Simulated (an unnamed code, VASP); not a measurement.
## BaF2 (Frankdicksonite): VASP beside the unnamed code

Aim: how closely do two programs agree when they are given the same cell, functional and k mesh? The cell is taken from a series of runs on this material, whose earlier steps may have relaxed, scaled, displaced or heated it; both programs get it as it stands.

Program: the unnamed code. Level of theory: plane waves, with VASP 6.6.1 beside it; PBE. Results are calculated unless marked as measured.

## (1) The structure

Symmetry: Fm-3m, No. 225, cubic system. The conventional cell has a = 6.200 Å, b = 6.200 Å, c = 6.200 Å, α = 90.00°, β = 90.00°, γ = 90.00°. Nearest to Ba lie 8 F at 2.68 Å. Nearest to F lie 4 Ba at 2.68 Å. Farther neighbours and most contacts between anions are not listed.

## (2) the unnamed code: dielectric response, PBE

The unnamed code runs on its default PAW (the set named soft_2) files.

The response to a field tests empty states and converges slowly with the mesh.

input.yaml reads:

```yaml
crystal:
  lattice:
    - [0.0, 3.10005, 3.10005]
    - [3.10005, 0.0, 3.10005]
    - [3.10005, 3.10005, 0.0]
  atoms:
    - { symbol: Ba, position: [0.0, 0.0, 0.0] }
    - { symbol: F, position: [0.75, 0.75, 0.75] }
    - { symbol: F, position: [0.25, 0.25, 0.25] }
kpoints:
  mp_grid: { grid: [4, 4, 4] }
scf:
  occupations: { method: fixed }
hamiltonian:
  xc: pbe
  pseudopotentials: { kind: paw }
dielectric:
  field_mesh: kpoints
```

On the command line:

```sh
dft run input.yaml --threads 4 --pin off --max-ram 8192MiB --backend cpu --events-out ev --progress --plain --runs-dir out
```

Numbers of over 12 decimals in the logs are rounded to 6 here.

What it wrote:

```text
Engine: dft, aarch64-unknown-linux-gnu
Pseudopotentials: kind: paw
Pseudopotential: Ba, paw, valence charge 10, recommended cutoff 420 eV (normal), Ba.paw
Pseudopotential: F, paw, valence charge 7, recommended cutoff 420 eV (normal), F.paw
Functional definition: PBE
  parameter kappa = 0.804
  parameter beta = 0.066725
  exchange = pbe_x(kappa = kappa, mu = beta*pi^2/3)
  correlation = pbe_c(beta = beta)
Crystal: 3 atoms, lattice volume = 59.585 Å³
Basis set: ecut = 420 eV, 1211 PW (Γ), exchange–correlation on 60×60×60 points (8 copies of the dense FFT grid, shifted against one another)
Bands: 16, of which v1, the nominal top of the filled ones, is band 12 counted from 1 (11 counted from 0)
Symmetry: 48 space group operations
k-points: 13 of 64 (irreducible under 8 space group operations, time reversal used)
Non-local potential: Ba, projectors of the file, l = 0: 3, l = 1: 2, l = 2: 2, l = 3: 2
Non-local potential: F, projectors of the file, l = 0: 2, l = 1: 2, l = 2: 1
PAW form: soft (Blöchl's): semilocal exchange-correlation on the pseudo side does not see the compensation charge
PAW one-centre angular grid: Ba, 194 points (default); XC on 64 Gauss nodes
PAW one-centre angular grid: F, 110 points (default); XC on 64 Gauss nodes
Initial density: superposition of atomic densities (neutral atoms: chi_scale 0, normalization atom), corrected by the library's trained network
Initial wavefunctions: pseudopotential atomic-orbital guess
Functional: x = pbe(κ = 0.804, μ = 0.219515), c = pbe(β = 0.066725)
SCF iter   1: F=—  HF=-7572.404269 eV  |F-HF|=—  |Δ(HF+E_count)|=         —  Δρ=6.42e-4  dr2=2.02e-4  ethr=1.77e-3  ⟨swp⟩=5.4  Hψ=1104  notcnv=0  defer=20
preconditioner: auto → none  [insulator: Δε(μ)=6.823 eV  Ē_g=16.741 eV  n_scr=14 (ndim 8)  ℏωp=23.6 eV  f_vac=0.138  ε∞_Penn≈3.0]
SCF iter   2: F=—  HF=-7572.404794 eV  |F-HF|=—  |Δ(HF+E_count)|=   5.25e-4  Δρ=9.29e-4  dr2=3.48e-4  ethr=8.41e-7  ⟨swp⟩=2.2  Hψ=500  notcnv=0  defer=23
SCF iter   3: F=—  HF=-7572.404755 eV  |F-HF|=—  |Δ(HF+E_count)|=   3.85e-5  Δρ=2.47e-4  dr2=2.49e-5  ethr=8.41e-7  ⟨swp⟩=2.0  Hψ=298  notcnv=0  defer=19
SCF iter   4: F=—  HF=-7572.404832 eV  |F-HF|=—  |Δ(HF+E_count)|=   7.72e-5  Δρ=1.52e-4  dr2=1.18e-5  ethr=1.04e-7  ⟨swp⟩=2.6  Hψ=390  notcnv=0  defer=22
SCF iter   5: F=—  HF=-7572.404828 eV  |F-HF|=—  |Δ(HF+E_count)|=   4.26e-6  Δρ=6.46e-5  dr2=1.98e-6  ethr=4.93e-8  ⟨swp⟩=2.6  Hψ=288  notcnv=0  defer=10
SCF iter   6: F=—  HF=-7572.404829 eV  |F-HF|=—  |Δ(HF+E_count)|=   3.25e-7  Δρ=2.55e-5  dr2=3.32e-7  ethr=8.26e-9  ⟨swp⟩=2.2  Hψ=259  notcnv=0  defer=7
SCF iter   7: F=—  HF=-7572.404828 eV  |F-HF|=—  |Δ(HF+E_count)|=   8.34e-8  Δρ=6.58e-6  dr2=2.28e-8  ethr=1.38e-9  ⟨swp⟩=2.0  Hψ=286  notcnv=0  defer=7
SCF iter   8: F=—  HF=-7572.404828 eV  |F-HF|=—  |Δ(HF+E_count)|=   6.38e-9  Δρ=1.28e-6  dr2=8.64e-10  ethr=9.51e-11  ⟨swp⟩=2.0  Hψ=285  notcnv=0  defer=7
SCF iter   9: F=-7572.404828 eV  HF=-7572.404828 eV  |F-HF|=1.09e-11  |Δ(HF+E_count)|=  2.47e-10  Δρ=1.61e-7  dr2=1.26e-11  ethr=1.00e-12  ⟨swp⟩=5.6  Hψ=1126  notcnv=0
SCF 1 converged in 9 iterations: F = -7572.404828 eV  dr2 = 1.26e-11
  greatest PAW one-centre occupation: 0.955 electrons in one spin orbital (limit 2), on the Ba atom at site 0 (counted from 0), in its partial waves of l = 0
NSCF: frozen V_eff on 1 k-points
DFPT response loops at Γ: preconditioner auto → none (the input reference at scf.mixing.eps_inf says where Resta's filter doesn't serve); β = 0.50; Broyden in place of MSR1
SCF converged after 9 iterations
Free energy (F): -7572.404828 eV
Harris-Foulkes:  -7572.404828 eV  (|F-HF|=1.09e-11)
Internal energy: -7572.404828 eV  (E = F + TS)
E sigma→0 (E₀):  -7572.404828 eV
Fermi energy:    3.129954 eV
--- Per-component energies (eV) ---
  E_band       = -101.597992
  E_kinetic    = 583.794308
  E_local      = -1550.063764  (includes V_loc(G=0)·N_el)
  E_nonlocal   = 203.550275
  E_hartree    = 585.976663
  E_xc         = -330.120678
  E_vxc        = -343.230689  (∫ρ·V_xc dr)
  E_paw        = -5626.604759  (= ΣΔE_a)
  E_vpaw       = -167.605435  (= ΣTr[D̂ρ^β])
  E_aug_tail   = 0.004137  (compensation charges beyond the density's cutoff)
  E_ewald      = -1438.941011
  E_smearing   = -0.000000  (= −TS)
  E_closure    = -0.000000  (closes the sum)
  Σ components = -7572.404828   (vs F -7572.404828, Δ=0.00e0)
--- Band table (eV; the first three rows and the last of 13) ---
  k-point 0: bands = [... 8 lower, 1.6534, 3.0333, 3.0333, 3.0333, 9.9595, 12.3997, 12.3997, 14.5875]
  k-point 1: bands = [... 8 lower, 2.2021, 2.7153, 2.9757, 2.9757, 11.1127, 12.3628, 12.3628, 13.9208]
  k-point 2: bands = [... 8 lower, 2.4765, 2.7666, 2.9532, 2.9532, 12.3075, 12.3862, 12.3862, 12.6780]
  k-point 12: bands = [... 8 lower, 2.7818, 2.7818, 2.8292, 2.9161, 10.7075, 12.9763, 13.0768, 13.0768]
--- Dielectric response (ions clamped): 1 representative field direction + reference, on 13 of 64 k-points (Σ response iterations 7) ---
  k mesh reduced under 8 symmetry operations, with k and −k counted as one. Each operation leaves every solved perturbation unchanged. A smaller set is not considered because the run solves the response to a homogeneous field
  ε∞ (high-frequency dielectric tensor):
        2.356597     0.000000     0.000000
        0.000000     2.356597     0.000000
       -0.000000     0.000000     2.356597
  Born effective charges Z* (e; rows j = field, columns β = displacement):
    site 0:
         2.60249   -0.00000    0.00000
         0.00000    2.60249    0.00000
         0.00000   -0.00000    2.60249
    site 1:
        -1.30124    0.00000    0.00000
        -0.00000   -1.30124   -0.00000
         0.00000    0.00000   -1.30124
    site 2:
        -1.30124    0.00000    0.00000
        -0.00000   -1.30124   -0.00000
         0.00000    0.00000   -1.30124
  Z* charge neutrality: 6.563e-6 e pre-enforcement
  k-mesh period / interband length: 17.5 Å / 0.89 Å = 19.81 at k = (0.0000, 0.0000, 0.0000), direct gap 6.926 eV — 14 or more, which is no proof of convergence
```

Wall time 1.2 s (4 threads of Arm Neoverse V2, shared host); peak memory 0.34 GiB.

In the SCF lines HF is the Harris–Foulkes energy and dr2 the Hartree energy of the density residual, in eV; the loop may stop once dr2 is under the threshold and the program's other checks hold. Hψ counts applications of the Hamiltonian.

## (3) VASP: dielectric response, PBE

The same cell, functional and mesh now go to VASP, with its own data sets.

Lines of VASP's logs that name or quote its potential files are left out.

INCAR reads:

```
SYSTEM = BaF2
ALGO = Normal
EDIFF = 1E-8
ENCUT = 520
GGA = PE
ISIF = 2
ISMEAR = 0
LASPH = .TRUE.
LCHARG = .FALSE.
LEPSILON = .TRUE.
LREAL = .FALSE.
LWAVE = .FALSE.
NELM = 100
PREC = Accurate
SIGMA = 0.01
```

POSCAR reads:

```
BaF2
1.0
    0.0000000000      3.1000500000      3.1000500000
    3.1000500000      0.0000000000      3.1000500000
    3.1000500000      3.1000500000      0.0000000000
Ba F
1 2
Direct
    0.0000000000      0.0000000000      0.0000000000
    0.7500000000      0.7500000000      0.7500000000
    0.2500000000      0.2500000000      0.2500000000
```

KPOINTS reads:

```
k-points
0
G
  4 4 4
  0 0 0
```

PAW data sets: Ba_sv and F (PBE family, release 64).

On the command line:

```sh
mpirun -np 1 vasp_std > vasp.out
```

What it wrote:

```text
[banner, memory and clock lines left out]
POSCAR found type information on POSCAR BaF
 POSCAR found :  2 types and       3 ions
 LDA part: xc-table for (Slater+PW92), standard interpolation
 POSCAR, INCAR and KPOINTS ok, starting setup
 FFT: planning ... GRIDC
 FFT: planning ... GRID_SOFT
 FFT: planning ... GRID
 WAVECAR not read
 entering main loop
N       E                     dE             d eps       ncg     rms          rms(c)
DAV:   1     0.157933211732E+03    0.15793E+03   -0.13344E+04   256   0.140E+03
DAV:   2    -0.117643395845E+02   -0.16970E+03   -0.16213E+03   320   0.285E+02
DAV:   3    -0.187521806165E+02   -0.69878E+01   -0.69804E+01   336   0.680E+01
DAV:   4    -0.188724782699E+02   -0.12030E+00   -0.12027E+00   336   0.788E+00
DAV:   5    -0.188776103787E+02   -0.51321E-02   -0.51321E-02   328   0.116E+00    0.857E+00
DAV:   6    -0.170794413805E+02    0.17982E+01   -0.99618E+00   256   0.252E+01    0.428E+00
DAV:   7    -0.170802809531E+02   -0.83957E-03   -0.38158E-01   336   0.554E+00    0.218E+00
DAV:   8    -0.170985288628E+02   -0.18248E-01   -0.60239E-02   272   0.297E+00    0.300E-01
DAV:   9    -0.171062838139E+02   -0.77550E-02   -0.16873E-02   280   0.939E-01    0.145E-01
DAV:  10    -0.171088614512E+02   -0.25776E-02   -0.41051E-03   264   0.469E-01    0.450E-02
[... 116 further cycles ...]
RMM:   3    -0.230824175791E+00    0.16509E-01   -0.20680E-02   673   0.839E-01    0.432E-01
RMM:   4    -0.237208515045E+00   -0.63843E-02   -0.15218E-02   666   0.769E-01    0.143E-01
RMM:   5    -0.243057669151E+00   -0.58492E-02   -0.10206E-03   700   0.247E-01    0.160E-02
RMM:   6    -0.243721507709E+00   -0.66384E-03   -0.13101E-04   792   0.549E-02    0.765E-03
RMM:   7    -0.243925776572E+00   -0.20427E-03   -0.10098E-05   742   0.191E-02    0.234E-03
RMM:   8    -0.243890443516E+00    0.35333E-04   -0.10252E-06   815   0.540E-03    0.105E-03
RMM:   9    -0.243908391953E+00   -0.17948E-04   -0.19232E-06   778   0.242E-03    0.178E-04
RMM:  10    -0.243904198355E+00    0.41936E-05    0.16271E-06   791   0.668E-04    0.118E-04
RMM:  11    -0.243906769138E+00   -0.25708E-05    0.79860E-08   703   0.261E-04    0.182E-05
RMM:  12    -0.243907051858E+00   -0.28272E-06    0.30666E-07   493   0.848E-05    0.733E-06
[... lines that VASP prints between these steps are left out ...]
```

Parts of OUTCAR (step 3):

```text
 ion  position               nearest neighbor table
   1  0.000  0.000  0.000-   2 2.68   2 2.68   2 2.68   3 2.68   3 2.68   3 2.68   2 2.68   3 2.68

   2  0.750  0.750  0.750-   1 2.68   1 2.68   1 2.68   1 2.68
   3  0.250  0.250  0.250-   1 2.68   1 2.68   1 2.68   1 2.68

----------------------------------------------------------------------------------------

  volume of cell :      59.5849

  direct lattice vectors                    reciprocal lattice vectors
     0.000000000  3.100050000  3.100050000    -0.161287721  0.161287721  0.161287721
     3.100050000  0.000000000  3.100050000     0.161287721 -0.161287721  0.161287721
     3.100050000  3.100050000  0.000000000     0.161287721  0.161287721 -0.161287721

 Following reciprocal coordinates:
            Coordinates               Weight
  0.000000  0.000000  0.000000      1.000000
  0.250000  0.000000  0.000000      8.000000
  0.500000  0.000000  0.000000      4.000000
  0.250000  0.250000  0.000000      6.000000
  0.500000  0.250000  0.000000     24.000000
 -0.250000  0.250000  0.000000     12.000000
  0.500000  0.500000  0.000000      3.000000
 -0.250000  0.500000  0.250000      6.000000
   k-points           NKPTS =      8   k-points in BZ     NKDIM =      8   number of bands    NBANDS=     16
   number of dos      NEDOS =    301   number of ions     NIONS =      3
   total plane-waves  NPLWV =  46656
   dimension x,y,z NGX =    36 NGY =   36 NGZ =   36
   dimension x,y,z NGXF=    72 NGYF=   72 NGZF=   72
   ions per type =               1   2
   NGX,Y,Z   is equivalent  to a cutoff of  13.65, 13.65, 13.65 a.u.
   NGXF,Y,Z  is equivalent  to a cutoff of  27.30, 27.30, 27.30 a.u.
 SYSTEM =  BaF2
   PREC   = accura    normal or accurate (medium, high low for compatibility)
   ISTART =      0    job   : 0-new  1-cont  2-samecut
   ICHARG =      2    charge: 1-file 2-atom 10-const
   ISPIN  =      1    spin polarized calculation?
[...]
13       5.8540      0.00000
     14       7.0891      0.00000
     15       7.0891      0.00000
     16       8.7103      0.00000

  FORCE on cell =-STRESS in cart. coord.  units (eV):
  Direction    XX          YY          ZZ          XY          YZ          ZX
  --------------------------------------------------------------------------------------
  augment    27.35456    27.35456    27.35456    -0.00005    -0.00005    -0.00005
  -------------------------------------------------------------------------------------
  Total        0.8779966      0.8779966      0.8779966      0.0000000      0.0000000     -0.0000000
  in kB       23.6084419     23.6084419     23.6084419      0.0000000      0.0000000     -0.0000000
  external PRESSURE =      23.6084419 kB  Pullay stress =       0.0000000 kB

 VOLUME and BASIS-vectors are now :
 -----------------------------------------------------------------------------
  energy-cutoff  :      520.00
  volume of cell :       59.58
      direct lattice vectors                 reciprocal lattice vectors
     0.000000000  3.100050000  3.100050000    -0.161287721  0.161287721  0.161287721
     3.100050000  0.000000000  3.100050000     0.161287721 -0.161287721  0.161287721
     3.100050000  3.100050000  0.000000000     0.161287721  0.161287721 -0.161287721

 POSITION                                       TOTAL-FORCE (eV/Angst)
 -----------------------------------------------------------------------------------
      0.00000      0.00000      0.00000        -0.000000      0.000000      0.000000
      4.65008      4.65008      4.65008        -0.000000     -0.000000      0.000000
      1.55002      1.55002      1.55002         0.000000      0.000000     -0.000000
 -----------------------------------------------------------------------------------
    total drift:                                0.000000      0.000000      0.000000

 HEAD OF MICROSCOPIC STATIC DIELECTRIC TENSOR (INDEPENDENT PARTICLE, excluding Hartree and local field effects)
 ------------------------------------------------------
           2.509728     0.000000    -0.000000
           0.000000     2.509728     0.000000
           0.000000     0.000000     2.509728
 ------------------------------------------------------

 Free energy of the ion-electron system (eV)
  ---------------------------------------------------
  PAW double counting   =         0.05994540       -0.06065910
  entropy T*S    EENTRO =         0.00000000
  ---------------------------------------------------
  free energy    TOTEN  =        -0.24390707 eV

  energy without entropy =       -0.24390707

------------------------ aborting loop because EDIFF is reached ----------------------------------------

--------------------------------------- Ionic step        2  -------------------------------------------

--------------------------------------- Ionic step        3  -------------------------------------------

 Free energy of the ion-electron system (eV)
  ---------------------------------------------------
  PAW double counting   =         0.05989639       -0.06061010
  entropy T*S    EENTRO =         0.00000000
  ---------------------------------------------------
  free energy    TOTEN  =        -0.24390705 eV

  energy without entropy =       -0.24390705

 PIEZOELECTRIC TENSOR FIELD DIRECTION 3  (e Angst)
 -----------------------------------------------------------------------------
     0.00008  0.00000  0.00000           (  0.00000  0.00000  0.00000)
     0.00000  0.00008  0.00000           (  0.00000  0.00000  0.00000)
     0.00000  0.00000  0.00018           (  0.00000  0.00000 -0.00000)

 PIEZOELECTRIC TENSOR FIELD DIRECTION 3  (C/m^2)
 -----------------------------------------------------------------------------
     0.00002  0.00000  0.00000
     0.00000  0.00002  0.00000
     0.00000  0.00000  0.00005

 MACROSCOPIC STATIC DIELECTRIC TENSOR (including local field effects in DFT)
 ------------------------------------------------------
           2.353615     0.000000     0.000000
          -0.000000     2.353615     0.000000
           0.000000     0.000000     2.353615
 ------------------------------------------------------

 PIEZOELECTRIC TENSOR (including local field effects)  for field in x, y, z        (e  Angst)
          XX          YY          ZZ          XY          YZ          ZX
  --------------------------------------------------------------------------------
  x     0.00000     0.00000     0.00000     0.00000     0.00000     0.00000
  y     0.00000     0.00000     0.00000     0.00000     0.00000     0.00000
  z     0.00000     0.00000     0.00000     0.00000     0.00000     0.00000

 PIEZOELECTRIC TENSOR (including local field effects)  for field in x, y, z        (C/m^2)
          XX          YY          ZZ          XY          YZ          ZX
  --------------------------------------------------------------------------------
  x     0.00000     0.00000     0.00000     0.00000     0.00000     0.00000
  y     0.00000     0.00000     0.00000     0.00000     0.00000     0.00000
  z     0.00000     0.00000     0.00000     0.00000     0.00000     0.00000

 BORN EFFECTIVE CHARGES (including local field effects) (in |e|, cummulative output)
 ---------------------------------------------------------------------------------
 ion    1
    1     2.57962     0.00000     0.00000
    2     0.00000     2.57962     0.00000
    3     0.00000     0.00000     2.57962
 ion    2
    1    -1.28981     0.00000     0.00000
    2     0.00000    -1.28981     0.00000
    3     0.00000     0.00000    -1.28981
 ion    3
    1    -1.28981     0.00000     0.00000
    2     0.00000    -1.28981     0.00000
    3     0.00000     0.00000    -1.28981
```

Energies printed during the response cycles are not total energies of the cell.

## (4) Side by side

Known differences besides the potentials themselves: fixed occupations in the unnamed code, narrow Gaussian smearing in VASP; the cutoff is 420 eV in the unnamed code and 520 eV in VASP. Total energies have different zeros and are not compared.

Both answers:

```tsv
quantity	unnamed code	VASP	difference
ε∞ xx	2.36	2.35	+0.13 %
ε∞ yy	2.36	2.35	+0.13 %
ε∞ zz	2.36	2.35	+0.13 %
```

## (5) What came out

| Item | Value |
| --- | --- |
| difference in ε∞ xx (dielectric response, PBE) | 0.13 % |

What this shows: The difference in ε∞ xx is 0.13 % (dielectric response, PBE), within the 5 % picked in this series as the mark of a large difference. How closely two codes agree says nothing of how well the functional describes the real material.

[Lines on the potential files, build, host, timing and source positions are cut from VASP's logs without a mark.]

[Logs are printed without paths, hosts, clocks, repeated set-up lines and the standing remarks that a program may print on its own settings, such as how far it seeks lower states.]

[Hosts, paths, dates, database ids (printed as entryN), source tags and the programs' standing remarks are cut or masked in the printed files.]

[VASP runs that did not converge can be left out without a line of their own.]
